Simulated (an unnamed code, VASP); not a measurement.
## Zn23Sb8N24 (V_Zn hop (3.1 A)): VASP beside the unnamed code

Wanted: the spread between two codes on one cell, functional and k mesh. The cell is taken from a series of runs on this material, whose earlier steps may have relaxed, scaled, displaced or heated it; both programs get it as it stands.

Main program and level: unnamed code; plane waves, with VASP 6.6.1 beside it; PBEsol.

## (1) The structure

The cell holds 55 atoms: 23 Zn, 8 Sb and 24 N. Its edges and angles: a = 9.402 Å, b = 9.402 Å, c = 11.075 Å, α = 114.5°, β = 114.5°, γ = 88.1°. It derives from Zn3SbN3 (Zn3SbN3 (Cm)). Nearest the centre at fractional (0.761, 0.650, 0.340): Zn19 at 0.59 Å, N51 at 1.47 Å, N52 at 2.36 Å, N50 at 2.53 Å, Zn15 at 2.86 Å, N38 at 2.88 Å, Zn20 at 2.92 Å, Sb30 at 2.98 Å.

Coordinates:

```xyz
55
Lattice="6.7597 -6.5343 0.0061 6.7597 6.5343 0.0061 -6.3964 0.0000 9.0407" Properties=species:S:1:pos:R:3 pbc="T T T"
Zn   -0.4181   -0.0587    3.9808
Zn    1.5366   -1.4717    2.1598
Zn    1.6252    1.4514    2.1357
Zn   -3.5806   -0.0218    8.4955
Zn   -1.6099   -1.3830    6.6862
Zn   -1.6061    1.5085    6.6574
Zn    2.9254    3.3318    3.9140
Zn    5.0425    1.8146    2.1879
Zn    4.9675    4.6886    2.1909
Zn   -0.2440    3.2667    8.5061
Zn    1.8066    1.8106    6.7269
Zn    1.7548    4.6918    6.6832
Zn    2.9873   -3.2751    4.0142
Zn    5.0404   -4.7500    2.1509
Zn    4.9179   -1.9177    2.1975
Zn   -0.1995   -3.2563    8.4763
Zn    1.8098   -4.7396    6.7117
Zn    1.7717   -1.8627    6.7515
Zn    7.1779   -0.1641    3.0954
Zn    8.4930    1.7367    1.9905
Zn    3.0635   -0.0526    8.6876
Zn    5.0961   -1.4411    6.7795
Zn    5.1785    1.3721    6.6606
Sb    3.2617   -0.0020    4.4427
Sb    6.3225    0.0418    0.0171
Sb    6.5638    3.1628    4.5356
Sb    3.3658    3.2280    9.0132
Sb    6.5182   -3.3793    4.6124
Sb    9.7052   -3.3213    0.0806
Sb    9.9149   -0.0050    4.4475
Sb   13.1219    0.0035    0.0150
N    -0.0285    1.6888    3.1638
N    -0.0752   -1.7906    3.1974
N     1.4639   -0.0316    0.8441
N    -3.2412    1.7184    7.6967
N    -3.2762   -1.7621    7.6584
N    -1.7592    0.0482    5.3665
N     3.3716    5.0137    3.1828
N     3.3410    1.5695    3.1425
N     4.8322    3.2550    0.8677
N     0.0979    4.9986    7.6853
N     0.1096    1.5555    7.6631
N     1.6485    3.2273    5.3780
N     3.2483   -1.5541    3.1285
N     3.3700   -4.9514    3.1318
N     4.8547   -3.2882    0.8321
N     0.0989   -1.5078    7.6910
N     0.1182   -5.0031    7.6771
N     1.6616   -3.2786    5.4077
N     6.8132    1.7471    3.0721
N     6.4146   -1.8214    3.3506
N     8.0893    0.0967    0.9977
N     3.5122    1.6382    7.7145
N     3.4502   -1.7412    7.8002
N     5.0086   -0.1043    5.3853
```

## (2) VASP: single point, PBEsol, pair 1

With cell and atoms fixed, the geometry can't cause a difference; cores, projectors, grids and the points listed under the comparison can.

Lines of VASP's logs that name or quote its potential files are left out.

The input, INCAR:

```
SYSTEM = Zn23Sb8N24
PREC = Accurate
ENCUT = 520
EDIFF = 1E-06
NELM = 120
ISMEAR = -1
SIGMA = 0.01
LREAL = Auto
ALGO = Normal
GGA = PS
NBANDS = 256
LORBIT = 11
LWAVE = .FALSE.
LCHARG = .FALSE.
ISIF = 2
ISYM = 0
LASPH = .TRUE.
GGA_COMPAT = .FALSE.
KPAR = 4
```

The input, POSCAR:

```
Zn23Sb8N24
1.0
    6.7597142595     -6.5343393903      0.0061254106
    6.7597142595      6.5343393903      0.0061254106
   -6.3963793386      0.0000000000      9.0406543823
Zn Sb N
23 8 24
Direct
    0.1817775470      0.1727970197      0.4400765519
    0.3391554163      0.1139275374      0.2385877307
    0.1207766382      0.3428948188      0.2359208110
    0.1813035895      0.1779622477      0.9394577380
    0.3365058460      0.1248586020      0.7392607321
    0.1140245395      0.3448823411      0.7360689724
    0.1660040279      0.6758874769      0.4323660146
    0.3483134072      0.6260157082      0.2413425910
    0.1230128550      0.8405477646      0.2416872032
    0.1768602789      0.6767946133      0.9402902973
    0.3468161221      0.6238987990      0.7434090961
    0.1202312189      0.8382507226      0.7385862924
    0.6813710446      0.1801595540      0.4434345279
    0.8485455511      0.1216110273      0.2372604694
    0.6251990520      0.3317225932      0.2424205508
    0.6777242523      0.1793870910      0.9369913422
    0.8474753083      0.1221303948      0.7417373955
    0.6265984757      0.3415322509      0.7461394550
    0.7050416813      0.6799228133      0.3414472187
    0.5990138155      0.8648007986      0.2191800207
    0.6848313900      0.6767867316      0.9600229276
    0.8415395494      0.6210013984      0.7488968902
    0.6261504083      0.8361300274      0.7357490905
    0.4736055692      0.4733041772      0.4907680833
    0.4650595484      0.4714522205      0.0012567358
    0.4803948338      0.9644211868      0.5007075784
    0.4731852742      0.9671893652      0.9959927730
    0.9816335354      0.4644746248      0.5092001215
    0.9757699129      0.4674837758      0.0079350997
    0.9659050557      0.9651322698      0.4906403965
    0.9704893026      0.9710323694      0.0003462757
    0.0341353471      0.2925789063      0.3497264600
    0.2986784865      0.0246465449      0.3534472102
    0.1547764444      0.1499479422      0.0931632206
    0.0314553546      0.2944342539      0.8511268181
    0.2931832193      0.0235188550      0.8468902550
    0.1469375998      0.1543094955      0.5933910736
    0.0320423351      0.7993228801      0.3514855595
    0.2912245819      0.5314104730      0.3470372007
    0.1535050349      0.6516469475      0.0954360801
    0.0266865680      0.7916665343      0.8495289824
    0.2898498340      0.5279019987      0.8470738876
    0.1561705495      0.6500718417      0.5943209102
    0.5226498770      0.2848104544      0.3454993845
    0.7917792059      0.0340221122      0.3458533193
    0.6539916294      0.1507655941      0.0914925203
    0.5249194835      0.2941716087      0.8501604606
    0.7930743494      0.0274128587      0.8486186220
    0.6565198080      0.1547699428      0.5976042403
    0.5306165506      0.7979908115      0.3389135028
    0.7887756757      0.5100299744      0.3697350888
    0.6427476315      0.6575404841      0.1094737662
    0.5377393296      0.7884437843      0.8524162767
    0.7962267992      0.5297545699      0.8618958273
    0.6598679313      0.6439058886      0.5947970692
```

The input, KPOINTS:

```
Points of the shifted mesh
8
Reciprocal
 0.2500000000  0.2500000000  0.2500000000 1
 0.2500000000  0.2500000000  0.7500000000 1
 0.2500000000  0.7500000000  0.2500000000 1
 0.2500000000  0.7500000000  0.7500000000 1
 0.7500000000  0.2500000000  0.2500000000 1
 0.7500000000  0.2500000000  0.7500000000 1
 0.7500000000  0.7500000000  0.2500000000 1
 0.7500000000  0.7500000000  0.7500000000 1
```

PAW data sets: Zn, Sb and N (PBE family, release 64).

On the command line:

```sh
> mpirun -np 8 vasp_std
```

The program printed:

```text
[banner, memory and clock lines left out]
running    8 mpi-ranks, on    1 nodes
[...]
|                                                                             |
|           W    W    AA    RRRRR   N    N  II  N    N   GGGG   !!!           |
|           W    W   A  A   R    R  NN   N  II  NN   N  G    G  !!!           |
|           W    W  A    A  R    R  N N  N  II  N N  N  G       !!!           |
|           W WW W  AAAAAA  RRRRR   N  N N  II  N  N N  G  GGG   !            |
|           WW  WW  A    A  R   R   N   NN  II  N   NN  G    G                |
|           W    W  A    A  R    R  N    N  II  N    N   GGGG   !!!           |
|                                                                             |
|     For optimal performance we recommend to set                             |
|       NCORE = 2 up to number-of-cores-per-socket                            |
|     NCORE specifies how many cores store one orbital (NPAR=cpu/NCORE).      |
|     This setting can greatly improve the performance of VASP for DFT.       |
[...]
|                                                                             |
|     You enforced a specific xc type in the INCAR file but a different       |
|     [... a line on the potential file left out ...]
|     I HOPE YOU KNOW WHAT YOU ARE DOING!                                     |
|                                                                             |

 LDA part: xc-table for (Slater+PW92), standard interpolation
 POSCAR, INCAR and KPOINTS ok, starting setup
[...]
entering main loop
       N       E                     dE             d eps       ncg     rms          rms(c)
DAV:   1     0.499750464058E+04    0.49975E+04   -0.18583E+05  4096   0.215E+03
DAV:   2     0.867844464842E+03   -0.41297E+04   -0.39868E+04  4096   0.568E+02
DAV:   3    -0.162895642256E+03   -0.10307E+04   -0.96612E+03  4344   0.235E+02
DAV:   4    -0.317984777617E+03   -0.15509E+03   -0.15117E+03  4648   0.907E+01
[...]
DAV:  19    -0.271350274864E+03    0.10055E-04   -0.67148E-05  5312   0.385E-02    0.155E-02
DAV:  20    -0.271350275615E+03   -0.75056E-06   -0.17494E-05  5088   0.203E-02    0.981E-03
DAV:  21    -0.271350275315E+03    0.30021E-06   -0.47031E-06  3232   0.144E-02
   1 F= -.27135028E+03 E0= -.27134962E+03  d E =-.131012E-02
```

OUTCAR, selected parts (step 2):

```text
  Total        4.9128100      3.0144865      3.1519296      1.6446288      0.5175053      2.1833771
  in kB        9.8492308      6.0434605      6.3190073      3.2971616      1.0374977      4.3772475
  external PRESSURE =       7.4038995 kB  Pullay stress =       0.0000000 kB

 POSITION                                       TOTAL-FORCE (eV/Angst)
 -----------------------------------------------------------------------------------
     -0.41807     -0.05868      3.98075         0.048699      0.031601     -0.000460
      1.53661     -1.47172      2.15976        -0.024464     -0.068343      0.046416
      1.62525      1.45140      2.13572         0.011370      0.073925      0.018928
     -3.58059     -0.02183      8.49551         0.055128      0.019458     -0.016766
     -1.60990     -1.38297      6.68623         0.025774     -0.073667      0.026411
     -1.60610      1.50850      6.65736        -0.008060      0.048925      0.006799
      2.92537      3.33175      3.91403         0.010052     -0.021658     -0.008157
      5.04247      1.81460      2.18786        -0.019685     -0.066445      0.027134
      4.96747      4.68862      2.19091         0.013586      0.032588      0.009655
     -0.24399      3.26674      8.50607         0.055432      0.001751     -0.028614
      1.80663      1.81055      6.72685        -0.044292     -0.065653      0.039515
      1.75479      4.69178      6.68317        -0.004169      0.058601      0.029196
      2.98733     -3.27509      4.01422         0.039802      0.004207      0.010034
      5.04037     -4.75004      2.15093        -0.006716     -0.051874      0.016216
[...]
-----------------------------------------------------------------------------------
    total drift:                                0.000255      0.004409      0.004081

  FREE ENERGIE OF THE ION-ELECTRON SYSTEM (eV)
  ---------------------------------------------------
  free  energy   TOTEN  =      -271.3502753147 eV

  energy  without entropy=     -271.3489651943  energy(sigma->0) =     -271.34962025

[... 3 further parts left out ...]
[key lines of the parts left out:]
E-fermi :   3.3303
```

The run ends at a pressure of 0.74 GPa, with forces up to 0.28 eV/Å.

## (3) the unnamed code: single point, PBEsol, pair 1

The unnamed code runs on its default PAW (the set named soft_2) files.

The same cell, functional, mesh and smearing now go to the unnamed code.

The input, input.yaml:

```yaml
crystal:
  lattice:
    - [6.75971426, -6.53433939, 0.00612541]
    - [6.75971426, 6.53433939, 0.00612541]
    - [-6.39637934, 0.0, 9.04065438]
  atoms:
    - { symbol: Zn, position: [0.18177755, 0.17279702, 0.44007655] }
    - { symbol: Zn, position: [0.33915542, 0.11392754, 0.23858773] }
    - { symbol: Zn, position: [0.12077664, 0.34289482, 0.23592081] }
    - { symbol: Sb, position: [0.47360557, 0.47330418, 0.49076808] }
    - { symbol: "N", position: [0.03413535, 0.29257891, 0.34972646] }
    - { symbol: "N", position: [0.29867849, 0.02464654, 0.35344721] }
    - { symbol: "N", position: [0.15477644, 0.14994794, 0.09316322] }
    - { symbol: Zn, position: [0.18130359, 0.17796225, 0.93945774] }
    - { symbol: Zn, position: [0.33650585, 0.1248586, 0.73926073] }
    - { symbol: Zn, position: [0.11402454, 0.34488234, 0.73606897] }
    - { symbol: Sb, position: [0.46505955, 0.47145222, 1.00125674] }
    - { symbol: "N", position: [0.03145535, 0.29443425, 0.85112682] }
    - { symbol: "N", position: [0.29318322, 0.02351886, 0.84689025] }
    - { symbol: "N", position: [0.1469376, 0.1543095, 0.59339107] }
    - { symbol: Zn, position: [0.16600403, 0.67588748, 0.43236601] }
    - { symbol: Zn, position: [0.34831341, 0.62601571, 0.24134259] }
    - { symbol: Zn, position: [0.12301285, 0.84054776, 0.2416872] }
    - { symbol: Sb, position: [0.48039483, 0.96442119, 0.50070758] }
    - { symbol: "N", position: [0.03204234, 0.79932288, 0.35148556] }
    - { symbol: "N", position: [0.29122458, 0.53141047, 0.3470372] }
    - { symbol: "N", position: [0.15350503, 0.65164695, 0.09543608] }
    - { symbol: Zn, position: [0.17686028, 0.67679461, 0.9402903] }
    - { symbol: Zn, position: [0.34681612, 0.6238988, 0.7434091] }
    - { symbol: Zn, position: [0.12023122, 0.83825072, 0.73858629] }
    - { symbol: Sb, position: [0.47318527, 0.96718937, 0.99599277] }
    - { symbol: "N", position: [0.02668657, 0.79166653, 0.84952898] }
    - { symbol: "N", position: [0.28984983, 0.527902, 0.84707389] }
    - { symbol: "N", position: [0.15617055, 0.65007184, 0.59432091] }
    - { symbol: Zn, position: [0.68137104, 0.18015955, 0.44343453] }
    - { symbol: Zn, position: [0.84854555, 0.12161103, 0.23726047] }
    - { symbol: Zn, position: [0.62519905, 0.33172259, 0.24242055] }
    - { symbol: Sb, position: [0.98163354, 0.46447462, 0.50920012] }
    - { symbol: "N", position: [0.52264988, 0.28481045, 0.34549938] }
    - { symbol: "N", position: [0.79177921, 0.03402211, 0.34585332] }
    - { symbol: "N", position: [0.65399163, 0.15076559, 0.09149252] }
    - { symbol: Zn, position: [0.67772425, 0.17938709, 0.93699134] }
    - { symbol: Zn, position: [0.84747531, 0.12213039, 0.7417374] }
    - { symbol: Zn, position: [0.62659848, 0.34153225, 0.74613945] }
    - { symbol: Sb, position: [0.97576991, 0.46748378, 1.0079351] }
    - { symbol: "N", position: [0.52491948, 0.29417161, 0.85016046] }
    - { symbol: "N", position: [0.79307435, 0.02741286, 0.84861862] }
    - { symbol: "N", position: [0.65651981, 0.15476994, 0.59760424] }
    - { symbol: Zn, position: [0.70504168, 0.67992281, 0.34144722] }
    - { symbol: Zn, position: [0.59901382, 0.8648008, 0.21918002] }
    - { symbol: Sb, position: [0.96590506, 0.96513227, 0.4906404] }
    - { symbol: "N", position: [0.53061655, 0.79799081, 0.3389135] }
    - { symbol: "N", position: [0.78877568, 0.51002997, 0.36973509] }
    - { symbol: "N", position: [0.64274763, 0.65754048, 0.10947377] }
    - { symbol: Zn, position: [0.68483139, 0.67678673, 0.96002293] }
    - { symbol: Zn, position: [0.84153955, 0.6210014, 0.74889689] }
    - { symbol: Zn, position: [0.62615041, 0.83613003, 0.73574909] }
    - { symbol: Sb, position: [0.9704893, 0.97103237, 1.00034628] }
    - { symbol: "N", position: [0.53773933, 0.78844378, 0.85241628] }
    - { symbol: "N", position: [0.7962268, 0.52975457, 0.86189583] }
    - { symbol: "N", position: [0.65986793, 0.64390589, 0.59479707] }
basis:
  ecutwfc: 420
  xc_grid: 2
hamiltonian:
  xc: pbesol
kpoints:
  mp_grid: { grid: [2, 2, 2], shift: [0.5, 0.5, 0.5] }
scf:
  occupations: { method: fermi_dirac, width: 0.01 }
  max_iter: 150
output:
  forces: true
  eigenvalues: true
checkpoint:
  write: "../q0.top.mesh.run"
  compress: false
  write_wavefunctions: false
  write_every: 100000
```

On the command line:

```sh
> dft run input.yaml --threads 32 --pin off --max-ram 84787MiB --backend cuda --events-out ev --progress --plain --runs-dir out --max-vram 78GiB
```

The program printed:

```text
Engine: dft, aarch64-unknown-linux-gnu
[...]
Pseudopotential: Zn, paw, valence charge 12, recommended cutoff 420 eV (normal), Zn.paw
Pseudopotential: Sb, paw, valence charge 15, recommended cutoff 420 eV (normal), Sb.paw
Pseudopotential: N, paw, valence charge 5, recommended cutoff 420 eV (normal), N.paw
Functional definition: PBEsol
[...]
Crystal: 55 atoms, lattice volume = 799.168 Å³
Basis set: ecut = 420 eV, 15649 PW (Γ), exchange–correlation on 128×128×150 points (8 copies of the dense FFT grid, shifted against one another)
Bands: 313, of which v1, the nominal top of the filled ones, is band 258 counted from 1 (257 counted from 0)
[...]
SCF iter   2: F=—  HF=-135801.420408 eV  |F-HF|=—  |Δ(HF+E_count)|=   3.66e-1  Δρ=1.77e-2  dr2=3.83e0  ethr=9.64e-4  ⟨swp⟩=2.0  Hψ=2344  notcnv=0  defer=188
preconditioner: auto → LDOS  [insulator: Δε(μ)=0.026 eV  Ē_g=14.161 eV  σ=0.010 eV  W_gap=0.57  n_scr=222 (ndim 8)  ℏωp=29.8 eV  f_vac=0.032  D(μ)=22.69/eV (n_scr^D=156)  ε∞_Penn≈5.4  β→1.0]
[...]
automatic band count: iteration 3 solves 299 bands in place of 313: the levels show a gap, and the empty bands left out lie too high to hold charge; the band table lists the bands solved (type scf.n_e [...]
[...]
SCF iter   6: F=—  HF=-135801.002555 eV  |F-HF|=—  |Δ(HF+E_count)|=   7.08e-4  Δρ=3.45e-4  dr2=1.15e-3  ethr=1.76e-6  ⟨swp⟩=2.0  Hψ=1783  notcnv=0  defer=132
SCF iter   7: F=—  HF=-135800.999550 eV  |F-HF|=—  |Δ(HF+E_count)|=   3.00e-3  Δρ=1.29e-4  dr2=2.01e-4  ethr=2.23e-7  ⟨swp⟩=2.0  Hψ=1838  notcnv=0  defer=132
[...]
SCF 1 converged in 11 iterations: F = -135801.001893 eV  dr2 = 7.64e-8
[...]
SCF converged after 11 iterations
[...]
```

The job ended after 1.8 s (1 × NVIDIA GB200 (shared by up to 2 runs) with 32 threads of Arm Neoverse V2, shared host; peak memory 1.2 GiB).

## (4) Side by side

Known differences besides the potentials themselves: the data sets hold 516 valence electrons in the unnamed code (on its default PAW (the set named soft_2) files) and 436 in VASP; the cutoff is 420 eV in the unnamed code and 520 eV in VASP (PREC = Accurate, projectors in real space); the unnamed code makes its cores anew for this functional, VASP keeps those of its PBE data sets. Total energies have different zeros and are not compared.

Both answers:

```csv
quantity,unnamed code,VASP,difference
gap on the k mesh (eV),0.084,0.082,+0.001
```

Forces on 7 of the 55 atoms, those with the largest forces and the largest differences (eV/Å; atoms numbered as in POSCAR):

```csv
atom,"unnamed code x, y, z","VASP x, y, z"
Sb24,"-0.105, -0.010, -0.007","-0.245, -0.001, 0.056"
Sb28,"-0.047, -0.044, 0.049","-0.137, -0.094, 0.148"
Sb30,"-0.048, 0.097, 0.059","-0.147, 0.157, 0.178"
N34,"-0.204, 0.008, -0.044","-0.160, 0.006, -0.043"
N43,"-0.203, 0.032, -0.037","-0.154, 0.033, -0.038"
N46,"-0.216, 0.003, -0.003","-0.173, -0.004, -0.005"
N51,"0.168, 0.056, -0.024","0.184, 0.081, -0.048"
```

The forces differ by 37 meV/Å r.m.s., which is 51.6 % of the r.m.s. force of 0.072 eV/Å (both taken over all components). A gap on the mesh is an upper bound, since the band edges may lie between its points.

[end of part 1 of 3]

[Lines on the potential files, build, host, timing and source positions are cut from VASP's logs without a mark.]

[Logs are printed without paths, hosts, clocks, repeated set-up lines and the standing remarks that a program may print on its own settings, such as how far it seeks lower states.]

[Hosts, paths, dates, database ids (printed as entryN), source tags and the programs' standing remarks are cut or masked in the printed files.]

[VASP runs that did not converge can be left out without a line of their own.]
